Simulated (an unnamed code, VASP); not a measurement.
# SnS2 in two plane-wave programs

Aim: how closely do two programs agree when they are given the same cell, functional and k mesh? The cell is taken from a series of runs on this material, whose earlier steps may have relaxed, scaled, displaced or heated it; both programs get it as it stands.

Calculated with the unnamed code; plane waves, with VASP 6.6.1 beside it; LDA.

## 1. Starting point

Symmetry: P6_3mc, No. 186, hexagonal system. Conventional cell: a = 3.676 Å, b = 3.676 Å, c = 12.339 Å, α = 90.00°, β = 90.00°, γ = 120.00°. Nearest to Sn lie 6 S at 2.58 Å. Nearest to S lie 3 Sn at 2.58 Å. S has 3 Sn at 2.58 Å nearest. Farther neighbours and most contacts between anions are not listed.

Coordinates:

```xyz
6
Lattice="3.6758 0.0000 0.0000 -1.8379 3.1834 0.0000 0.0000 0.0000 12.3389" Properties=species:S:1:pos:R:3 pbc="T T T"
Sn    0.0000    2.1223    7.7120
Sn    1.8379    1.0611    1.5425
S     1.8379    1.0611    9.1728
S     0.0000    2.1223    3.0034
S     0.0000    0.0000    0.0813
S     0.0000    0.0000    6.2508
```

## 2. VASP: dielectric response, LDA

The response to a field tests empty states and converges slowly with the mesh.

Lines of VASP's logs that name or quote its potential files are left out.

INCAR

```
SYSTEM = SnS2
PREC = Accurate
ENCUT = 400
EDIFF = 1E-08
NELM = 120
ISMEAR = 0
SIGMA = 0.01
LREAL = .FALSE.
ALGO = Normal
GGA = CA
NBANDS = 32
LORBIT = 11
LWAVE = .FALSE.
LCHARG = .FALSE.
ISIF = 2
LEPSILON = .TRUE.
LASPH = .TRUE.
GGA_COMPAT = .FALSE.
EFERMI = MIDGAP
KPAR = 2
```

POSCAR

```
SnS2
1.0
    3.6758468805      0.0000000000      0.0000000000
   -1.8379234402      3.1833767789      0.0000000000
    0.0000000000      0.0000000000     12.3389486200
Sn S
2 4
Direct
    0.3333333300      0.6666666700      0.6250100700
    0.6666666700      0.3333333300      0.1250100700
    0.6666666700      0.3333333300      0.7434041200
    0.3333333300      0.6666666700      0.2434041200
    0.0000000000      0.0000000000      0.0065878100
    0.0000000000      0.0000000000      0.5065878100
```

KPOINTS

```
Automatic mesh
0
Gamma
6 6 2
0 0 0
```

PAW data sets: Sn_d and S (LDA family, release 64).

On the command line:

```console
mpirun -np 2 vasp_std
```

Numbers of over 12 decimals in the logs are rounded to 6 here.

Output:

```text
[banner, memory and clock lines left out]
running    2 mpi-ranks, on    1 nodes
 distrk:  each k-point on    1 cores,    2 groups
 distr:  one band on    1 cores,    1 groups

 POSCAR found type information on POSCAR SnS
 POSCAR found :  2 types and       6 ions
 LDA part: xc-table for (Slater(with rela. corr.)+CA(PZ))
 , standard interpolation
 POSCAR, INCAR and KPOINTS ok, starting setup
 FFT: planning ... GRIDC
 FFT: planning ... GRID_SOFT
 FFT: planning ... GRID
 WAVECAR not read
 entering main loop
       N       E                     dE             d eps       ncg     rms          rms(c)
DAV:   1     0.459472595220E+03    0.45947E+03   -0.21172E+04   952   0.165E+03
DAV:   2     0.363317579437E+02   -0.42314E+03   -0.41157E+03   960   0.466E+02
DAV:   3    -0.278719586770E+02   -0.64204E+02   -0.62350E+02  1104   0.164E+02
DAV:   4    -0.309900358314E+02   -0.31181E+01   -0.31020E+01  1080   0.409E+01
DAV:   5    -0.311077186697E+02   -0.11768E+00   -0.11764E+00  1240   0.763E+00    0.118E+01
DAV:   6    -0.301417887085E+02    0.96593E+00   -0.19008E+00  1248   0.126E+01    0.819E+00
DAV:   7    -0.300633052947E+02    0.78483E-01   -0.73618E-01  1272   0.467E+00    0.130E+00
DAV:   8    -0.300455400767E+02    0.17765E-01   -0.11058E-01  1272   0.277E+00    0.880E-01
DAV:   9    -0.300452182756E+02    0.32180E-03   -0.65708E-03  1128   0.449E-01    0.211E-01
DAV:  10    -0.300451538713E+02    0.64404E-04   -0.88107E-04  1360   0.257E-01    0.172E-01
DAV:  11    -0.300451435348E+02    0.10337E-04   -0.18283E-04  1120   0.732E-02    0.367E-02
DAV:  12    -0.300451427839E+02    0.75090E-06   -0.75033E-06  1160   0.180E-02    0.155E-02
DAV:  13    -0.300451425135E+02    0.27036E-06   -0.68012E-06  1312   0.221E-02    0.763E-03
DAV:  14    -0.300451424500E+02    0.63570E-07   -0.58930E-07  1160   0.557E-03    0.433E-03
DAV:  15    -0.300451424261E+02    0.23912E-07   -0.10995E-07  1128   0.205E-03    0.293E-03
DAV:  16    -0.300451424249E+02    0.11432E-08   -0.60105E-09   760   0.691E-04
   1 F= -.30045142E+02 E0= -.30045142E+02  d E =0.000000E+00
 Linear response reoptimize wavefunctions to high precision
DAV:   1    -0.300451424242E+02    0.68030E-09   -0.99443E-09   912   0.848E-04
DAV:   2    -0.300451424243E+02   -0.80036E-10   -0.15032E-09   728   0.249E-04
DAV:   3    -0.300451424243E+02   -0.11823E-10   -0.28753E-10   720   0.137E-04
 Linear response G [H, r] |phi>, progress :
  Direction:   1
       N       E                     dE             d eps       ncg     rms
RMM:   1    -0.938726425349E+02   -0.93873E+02    0.20562E+03  1133   0.359E+02
RMM:   2    -0.152417591696E+03   -0.58545E+02   -0.18514E+02  1815   0.518E+01
RMM:   3    -0.153386422222E+03   -0.96883E+00   -0.61177E+00  1743   0.149E+01
RMM:   4    -0.153645629356E+03   -0.25921E+00   -0.76333E-01  1846   0.470E+00
RMM:   5    -0.153688220886E+03   -0.42592E-01   -0.32185E-01  1962   0.186E+00
RMM:   6    -0.153680207414E+03    0.80135E-02   -0.27772E-02  1903   0.687E-01
RMM:   7    -0.153681565624E+03   -0.13582E-02   -0.92527E-03  1992   0.288E-01
RMM:   8    -0.153680747766E+03    0.81786E-03    0.82995E-03  2015   0.113E-01
RMM:   9    -0.153681281176E+03   -0.53341E-03    0.31417E-03  2074   0.533E-02
RMM:  10    -0.153681333180E+03   -0.52004E-04    0.38088E-03  2106   0.275E-02
RMM:  11    -0.153681341367E+03   -0.81867E-05    0.27429E-03  2125   0.164E-02
RMM:  12    -0.153681331915E+03    0.94521E-05    0.55338E-04  2109   0.123E-02
RMM:  13    -0.153681214575E+03    0.11734E-03    0.16000E-03  2060   0.104E-02
RMM:  14    -0.153681317127E+03   -0.10255E-03    0.21923E-04  2043   0.975E-03
RMM:  15    -0.153681346497E+03   -0.29370E-04    0.24888E-04  2035   0.942E-03
RMM:  16    -0.153681454338E+03   -0.10784E-03   -0.77620E-04  2058   0.935E-03
RMM:  17    -0.153681403434E+03    0.50904E-04   -0.41090E-04  2042   0.927E-03
 Linear response G [H, r] |phi>, progress :
  Direction:   2
       N       E                     dE             d eps       ncg     rms
RMM:   1    -0.113565487154E+03   -0.11357E+03    0.18753E+03  1120   0.360E+02
RMM:   2    -0.176805270924E+03   -0.63240E+02   -0.16552E+02  1795   0.521E+01
RMM:   3    -0.179601124692E+03   -0.27959E+01   -0.59920E+00  1736   0.151E+01
RMM:   4    -0.179972159328E+03   -0.37103E+00   -0.11806E+00  1889   0.479E+00
RMM:   5    -0.179969956035E+03    0.22033E-02   -0.11658E-01  1889   0.175E+00
RMM:   6    -0.179975605532E+03   -0.56495E-02   -0.39588E-02  1915   0.732E-01
RMM:   7    -0.179976274082E+03   -0.66855E-03   -0.90567E-03  1987   0.329E-01
RMM:   8    -0.179976098479E+03    0.17560E-03    0.64773E-03  2019   0.135E-01
RMM:   9    -0.179975915329E+03    0.18315E-03    0.57593E-03  2105   0.625E-02
RMM:  10    -0.179975319961E+03    0.59537E-03    0.84888E-03  2115   0.305E-02
RMM:  11    -0.179975430568E+03   -0.11061E-03    0.11383E-02  2164   0.177E-02
RMM:  12    -0.179975456459E+03   -0.25890E-04    0.86328E-03  2076   0.126E-02
[...]
RMM:   3    -0.274520076663E+01   -0.20184E-01   -0.56271E-02  1762   0.622E-01
RMM:   4    -0.274634539669E+01   -0.11446E-02   -0.29124E-03  1803   0.169E-01
RMM:   5    -0.274646304574E+01   -0.11765E-03   -0.40197E-04  1870   0.489E-02
RMM:   6    -0.274647234510E+01   -0.92994E-05   -0.49048E-05  1877   0.155E-02
[...]
RMM:   8    -0.274148683986E+01   -0.16570E-06   -0.36744E-06  1794   0.247E-03
RMM:   9    -0.274148687813E+01   -0.38274E-07   -0.26993E-06  1641   0.125E-03
RMM:  10    -0.274148686804E+01    0.10090E-07   -0.17698E-06  1386   0.894E-04
RMM:  11    -0.274148689920E+01   -0.31154E-07   -0.20537E-06  1330   0.739E-04
RMM:  12    -0.274148688212E+01    0.17078E-07   -0.17621E-06  1259   0.682E-04
RMM:  13    -0.274148687157E+01    0.10550E-07   -0.29331E-06  1236   0.653E-04
RMM:  14    -0.274148688754E+01   -0.15967E-07   -0.84381E-07  1218   0.647E-04
RMM:  15    -0.274148690621E+01   -0.18675E-07   -0.23097E-06  1201   0.640E-04
 change of polarisation eV/A/(eV/A) component  3 :    -0.000     0.000     5.483
 dielectric tensor                  component  3 :    -0.000     0.000     7.872
 Linear response to external field, progress :
  Direction:   1
       N       E                     dE             d eps       ncg     rms          rms(c)
RMM:   1    -0.145697945170E+01   -0.14570E+01    0.16885E+00  2313   0.117E+01
RMM:   2    -0.340023899794E+01   -0.19433E+01   -0.10848E+00  3345   0.284E+00    0.329E+00
RMM:   3    -0.320247761991E+01    0.19776E+00   -0.29254E-01  2998   0.200E+00    0.165E+00
RMM:   4    -0.325627167749E+01   -0.53794E-01   -0.24171E-01  3341   0.170E+00    0.462E-01
RMM:   5    -0.328887947726E+01   -0.32608E-01   -0.19989E-02  3078   0.593E-01    0.128E-01
RMM:   6    -0.328907395304E+01   -0.19448E-03   -0.20907E-03  3240   0.209E-01    0.334E-02
RMM:   7    -0.329154616165E+01   -0.24722E-02   -0.88396E-04  3410   0.962E-02    0.350E-02
RMM:   8    -0.329141876653E+01    0.12740E-03   -0.82315E-05  3077   0.449E-02    0.475E-03
RMM:   9    -0.329147082874E+01   -0.52062E-04    0.33100E-06  3547   0.165E-02    0.204E-03
RMM:  10    -0.329151205099E+01   -0.41222E-04   -0.22960E-06  3285   0.527E-03    0.573E-04
RMM:  11    -0.329151333277E+01   -0.12818E-05    0.35996E-07  3613   0.227E-03    0.127E-04
RMM:  12    -0.329151288745E+01    0.44533E-06   -0.13745E-06  3413   0.117E-03    0.711E-05
RMM:  13    -0.329151292673E+01   -0.39283E-07    0.11605E-06  3213   0.893E-04    0.525E-05
RMM:  14    -0.329151135662E+01    0.15701E-05   -0.18359E-06  2930   0.775E-04    0.183E-05
RMM:  15    -0.329151090174E+01    0.45488E-06    0.21562E-06  2778   0.743E-04    0.114E-05
RMM:  16    -0.329151079711E+01    0.10463E-06    0.93255E-07  2602   0.737E-04    0.411E-06
 change of polarisation eV/A/(eV/A) component  1 :     6.247    -1.552     0.000
 dielectric tensor                  component  1 :     8.829    -1.945     0.000
 Linear response to external field, progress :
  Direction:   2
       N       E                     dE             d eps       ncg     rms          rms(c)
RMM:   1    -0.143854538676E+01   -0.14385E+01    0.18728E+00  2286   0.116E+01
RMM:   2    -0.340014247025E+01   -0.19616E+01   -0.10762E+00  3355   0.288E+00    0.329E+00
RMM:   3    -0.320270451666E+01    0.19744E+00   -0.29175E-01  2958   0.201E+00    0.166E+00
RMM:   4    -0.325714994914E+01   -0.54445E-01   -0.24877E-01  3303   0.173E+00    0.461E-01
RMM:   5    -0.328698792950E+01   -0.29838E-01   -0.18359E-02  3035   0.596E-01    0.984E-02
RMM:   6    -0.328929024487E+01   -0.23023E-02   -0.21254E-03  3326   0.204E-01    0.322E-02
RMM:   7    -0.329096358529E+01   -0.16733E-02   -0.30122E-04  3458   0.662E-02    0.197E-02
RMM:   8    -0.329129667709E+01   -0.33309E-03   -0.34950E-05  3239   0.257E-02    0.492E-03
RMM:   9    -0.329150394613E+01   -0.20727E-03   -0.80631E-06  3189   0.944E-03    0.150E-03
RMM:  10    -0.329152120209E+01   -0.17256E-04   -0.10326E-05  3669   0.389E-03    0.568E-04
RMM:  11    -0.329151968294E+01    0.15191E-05   -0.30925E-06  3523   0.159E-03    0.181E-04
RMM:  12    -0.329151445396E+01    0.52290E-05   -0.93824E-06  3498   0.105E-03    0.963E-05
RMM:  13    -0.329151486912E+01   -0.41516E-06   -0.78913E-06  3152   0.848E-04    0.311E-05
RMM:  14    -0.329151411046E+01    0.75866E-06   -0.67869E-06  2889   0.769E-04    0.116E-05
RMM:  15    -0.329151419408E+01   -0.83624E-07   -0.94973E-06  2586   0.737E-04    0.553E-06
 change of polarisation eV/A/(eV/A) component  2 :    -1.550     6.247     0.000
 dielectric tensor                  component  2 :    -1.942     8.829     0.000
 Linear response to external field, progress :
  Direction:   3
       N       E                     dE             d eps       ncg     rms          rms(c)
RMM:   1    -0.141636002760E+01   -0.14164E+01   -0.48675E-01  1279   0.107E+01
RMM:   2    -0.272229493922E+01   -0.13059E+01   -0.81849E-01  1789   0.268E+00    0.406E+00
RMM:   3    -0.180440336379E+01    0.91789E+00   -0.25733E+00  1619   0.385E+00    0.132E+00
RMM:   4    -0.176872904695E+01    0.35674E-01   -0.19532E-01  1658   0.139E+00    0.840E-01
RMM:   5    -0.178767822488E+01   -0.18949E-01   -0.57675E-02  1550   0.963E-01    0.224E-01
RMM:   6    -0.179149297214E+01   -0.38147E-02   -0.77978E-03  1853   0.321E-01    0.134E-01
RMM:   7    -0.179819863413E+01   -0.67057E-02   -0.10455E-03  1691   0.130E-01    0.325E-02
RMM:   8    -0.180019984943E+01   -0.20012E-02   -0.10476E-04  1689   0.484E-02    0.283E-02
RMM:   9    -0.180078637166E+01   -0.58652E-03   -0.74050E-05  1825   0.255E-02    0.105E-02
RMM:  10    -0.180081740549E+01   -0.31034E-04    0.48482E-05  1637   0.103E-02    0.407E-03
RMM:  11    -0.180081685490E+01    0.55059E-06   -0.25939E-06  1841   0.403E-03    0.195E-03
RMM:  12    -0.180080131347E+01    0.15541E-04    0.16951E-06  1744   0.183E-03    0.182E-03
RMM:  13    -0.180079771009E+01    0.36034E-05    0.72421E-06  1881   0.858E-04    0.372E-04
RMM:  14    -0.180079752931E+01    0.18078E-06    0.27108E-06  1848   0.507E-04    0.445E-04
RMM:  15    -0.180079710637E+01    0.42294E-06    0.20183E-06  1615   0.373E-04    0.391E-04
RMM:  16    -0.180079690320E+01    0.20317E-06    0.48180E-06  1421   0.350E-04    0.148E-04
RMM:  17    -0.180079667390E+01    0.22930E-06    0.13885E-06  1352   0.343E-04    0.471E-05
RMM:  18    -0.180079644084E+01    0.23306E-06    0.57295E-06  1218   0.341E-04    0.291E-05
RMM:  19    -0.180079697338E+01   -0.53254E-06   -0.20794E-07  1205   0.338E-04    0.186E-05
RMM:  20    -0.180079636424E+01    0.60914E-06   -0.20407E-06  1197   0.339E-04    0.151E-05
RMM:  21    -0.180079697596E+01   -0.61172E-06   -0.18036E-06  1205   0.340E-04    0.913E-06
 change of polarisation eV/A/(eV/A) component  3 :    -0.000     0.000     3.405
 dielectric tensor                  component  3 :    -0.000     0.000     5.267
 Born effective charges drift removed
```

Parts of OUTCAR (step 2):

```text
ion  position               nearest neighbor table
   1  0.333  0.667  0.625-   3 2.58   3 2.58   3 2.58   6 2.58   6 2.58   6 2.58
   2  0.667  0.333  0.125-   4 2.58   4 2.58   4 2.58   5 2.58   5 2.58   5 2.58
   3  0.667  0.333  0.743-   1 2.58   1 2.58   1 2.58
   4  0.333  0.667  0.243-   2 2.58   2 2.58   2 2.58
   5  0.000  0.000  0.007-   2 2.58   2 2.58   2 2.58
   6  0.000  0.000  0.507-   1 2.58   1 2.58   1 2.58

  LATTYP: Found a hexagonal cell.
 ALAT       =     3.6758468805
 C/A-ratio  =     3.3567634945

 Subroutine GETGRP returns: Found 12 space group operations
 (whereof  6 operations were pure point group operations)

The static configuration has the point symmetry C_3v.
 The point group associated with its full space group is C_6v.

 Found     14 irreducible k-points:

   k-points           NKPTS =     14   k-points in BZ     NKDIM =     14   number of bands    NBANDS=     32

   dimension x,y,z NGX =    24 NGY =   24 NGZ =   80
   dimension x,y,z NGXF=    48 NGYF=   48 NGZF=  160

   ENCUT  =  400.0 eV  29.40 Ry    5.42 a.u.   5.99  5.99 20.12*2*pi/ulx,y,z

   NELECT =      52.0000    total number of electrons

 k-points in reciprocal lattice and weights: Automatic mesh
   0.00000000  0.00000000  0.00000000       0.014
   0.16666667  0.00000000  0.00000000       0.083
   0.33333333  0.00000000  0.00000000       0.083
   0.50000000  0.00000000  0.00000000       0.042
   0.16666667  0.16666667  0.00000000       0.083
   0.33333333  0.16666667  0.00000000       0.167
   0.33333333  0.33333333  0.00000000       0.028
   0.00000000  0.00000000  0.50000000       0.014
   0.16666667  0.00000000  0.50000000       0.083
[...]
0.33333333  0.16666667  0.50000000       0.167
   0.33333333  0.33333333  0.50000000       0.028

 average (electrostatic) potential at core
       1-102.3188       2-102.3188       3 -87.0412       4 -87.0412       5 -87.0435
       6 -87.0435

  Total       -2.2984040     -2.2984040     -1.5726191     -0.0000000      0.0000000      0.0000000
  in kB      -25.5042962    -25.5042962    -17.4506062     -0.0000000      0.0000000      0.0000000
  external PRESSURE =     -22.8197328 kB  Pullay stress =       0.0000000 kB

  energy-cutoff  :      400.00
  volume of cell :      144.39
      direct lattice vectors                 reciprocal lattice vectors
     3.675846880  0.000000000  0.000000000     0.272046152  0.157065919  0.000000000
    -1.837923440  3.183376779  0.000000000     0.000000000  0.314131838  0.000000000
     0.000000000  0.000000000 12.338948620     0.000000000  0.000000000  0.081044182

 POSITION                                       TOTAL-FORCE (eV/Angst)
 -----------------------------------------------------------------------------------
     -0.00000      2.12225      7.71197         0.000000      0.000000      0.000704
      1.83792      1.06113      1.54249        -0.000000     -0.000000      0.000704
      1.83792      1.06113      9.17283         0.000000     -0.000000     -0.067773
     -0.00000      2.12225      3.00335        -0.000000      0.000000     -0.067773
      0.00000      0.00000      0.08129        -0.000000      0.000000      0.067069
      0.00000      0.00000      6.25076         0.000000      0.000000      0.067069
 -----------------------------------------------------------------------------------
    total drift:                                0.000003     -0.000001     -0.000170

 MACROSCOPIC STATIC DIELECTRIC TENSOR (including local field effects in DFT)
 ------------------------------------------------------
           8.829209     0.000000    -0.000000
           0.000000     8.829209     0.000000
           0.000000     0.000000     5.266964
 ------------------------------------------------------

 PIEZOELECTRIC TENSOR (including local field effects)  for field in x, y, z        (C/m^2)
          XX          YY          ZZ          XY          YZ          ZX
  --------------------------------------------------------------------------------
  x     0.00000     0.00000     0.00000    -0.00000    -0.00000    -0.01250
  y    -0.00000     0.00000     0.00000     0.00000    -0.01250    -0.00000
  z     0.00417     0.00417    -0.00336     0.00000     0.00000     0.00000

 BORN EFFECTIVE CHARGES (including local field effects) (in |e|, cummulative output)
 ---------------------------------------------------------------------------------
 ion    1
    1     4.97372     0.00000    -0.00000
    2     0.00000     4.97372    -0.00000
    3     0.00000    -0.00000     1.53543
 ion    2
    1     4.97372     0.00000     0.00000
    2     0.00000     4.97372    -0.00000
    3    -0.00000     0.00000     1.53543
 ion    3
    1    -2.48938    -0.00000    -0.00000
    2    -0.00000    -2.48938     0.00000
    3     0.00000    -0.00000    -0.75498
 ion    4
    1    -2.48938    -0.00000    -0.00000
    2    -0.00000    -2.48938     0.00000
    3    -0.00000     0.00000    -0.75498
 ion    5
    1    -2.48434    -0.00000     0.00000
    2    -0.00000    -2.48434    -0.00000
    3     0.00000     0.00000    -0.78045
 ion    6
    1    -2.48434    -0.00000     0.00000
    2    -0.00000    -2.48434     0.00000
    3     0.00000     0.00000    -0.78045
```

[end of part 1 of 2]

[Lines on the potential files, build, host, timing and source positions are cut from VASP's logs without a mark.]

[Logs are printed without paths, hosts, clocks, repeated set-up lines and the standing remarks that a program may print on its own settings, such as how far it seeks lower states.]

[Hosts, paths, dates, database ids (printed as entryN), source tags and the programs' standing remarks are cut or masked in the printed files.]

[VASP runs that did not converge can be left out without a line of their own.]
